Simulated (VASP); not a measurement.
A run of VASP 6.6.1:

Contents of INCAR:

```
SYSTEM = Li3Ag
PREC = Accurate
ENCUT = 520
EDIFF = 1E-6
ISMEAR = 0
SIGMA = 0.05
LREAL = .False.
LASPH = .True.
NELM = 80
ALGO = Normal
ISIF = 2
LWAVE = .False.
LCHARG = .False.
LDIPOL = .True.
IDIPOL = 3
DIPOL = 0.5 0.5 0.500
GGA = PE
IVDW = 4
IBRION = 2
NSW = 60
EDIFFG = -0.01
```

KPOINTS

```
regular mesh
0
Gamma
  6 6 1
  0 0 0
```

The input POSCAR:

```
Li3Ag
1.0
    4.2182491000      0.0000000000      0.0000000000
    0.0000000000      4.2182491000      0.0000000000
    0.0000000000      0.0000000000     24.1714603250
Li Ag
9 3
Selective dynamics
Direct
    0.0000000000      0.5000000000      0.3102832803  F F F
    0.5000000000      0.0000000000      0.3102832803  F F F
    0.0000000000      0.0000000000      0.3861699682  F F F
    0.5000000000      0.0000000000      0.4620566561  F F F
    0.0000000000      0.5000000000      0.4620566561  F F F
    0.5000000000      0.5000000000      0.5379433439  T T T
    0.0000000000      0.5000000000      0.6138300318  T T T
    0.5000000000      0.0000000000      0.6138300318  T T T
    0.0000000000      0.0000000000      0.6897167197  T T T
    0.5000000000      0.5000000000      0.3861699682  F F F
    0.0000000000      0.0000000000      0.5379433439  T T T
    0.5000000000      0.5000000000      0.6897167197  T T T
```

Potentials or basis: VASP PAW PBE potentials, release 64 (Li_sv, Ag).

Command:

```bash
$ cat potpaw_PBE.64/Li_sv/POTCAR potpaw_PBE.64/Ag/POTCAR > POTCAR
$ mpirun -np 1 vasp_std > vasp.out
```

Hardware: 1 thread of AMD EPYC 9R45 96-Core Processor (Zen 5), on a shared host.

Q: Estimate the wall time of this run.

A: Run time: 23 min on 1 thread of AMD EPYC 9R45 96-Core Processor (Zen 5) (shared host), peak memory 0.52 GiB. Counts: scf iterations 174, k points 10, ion steps 15.
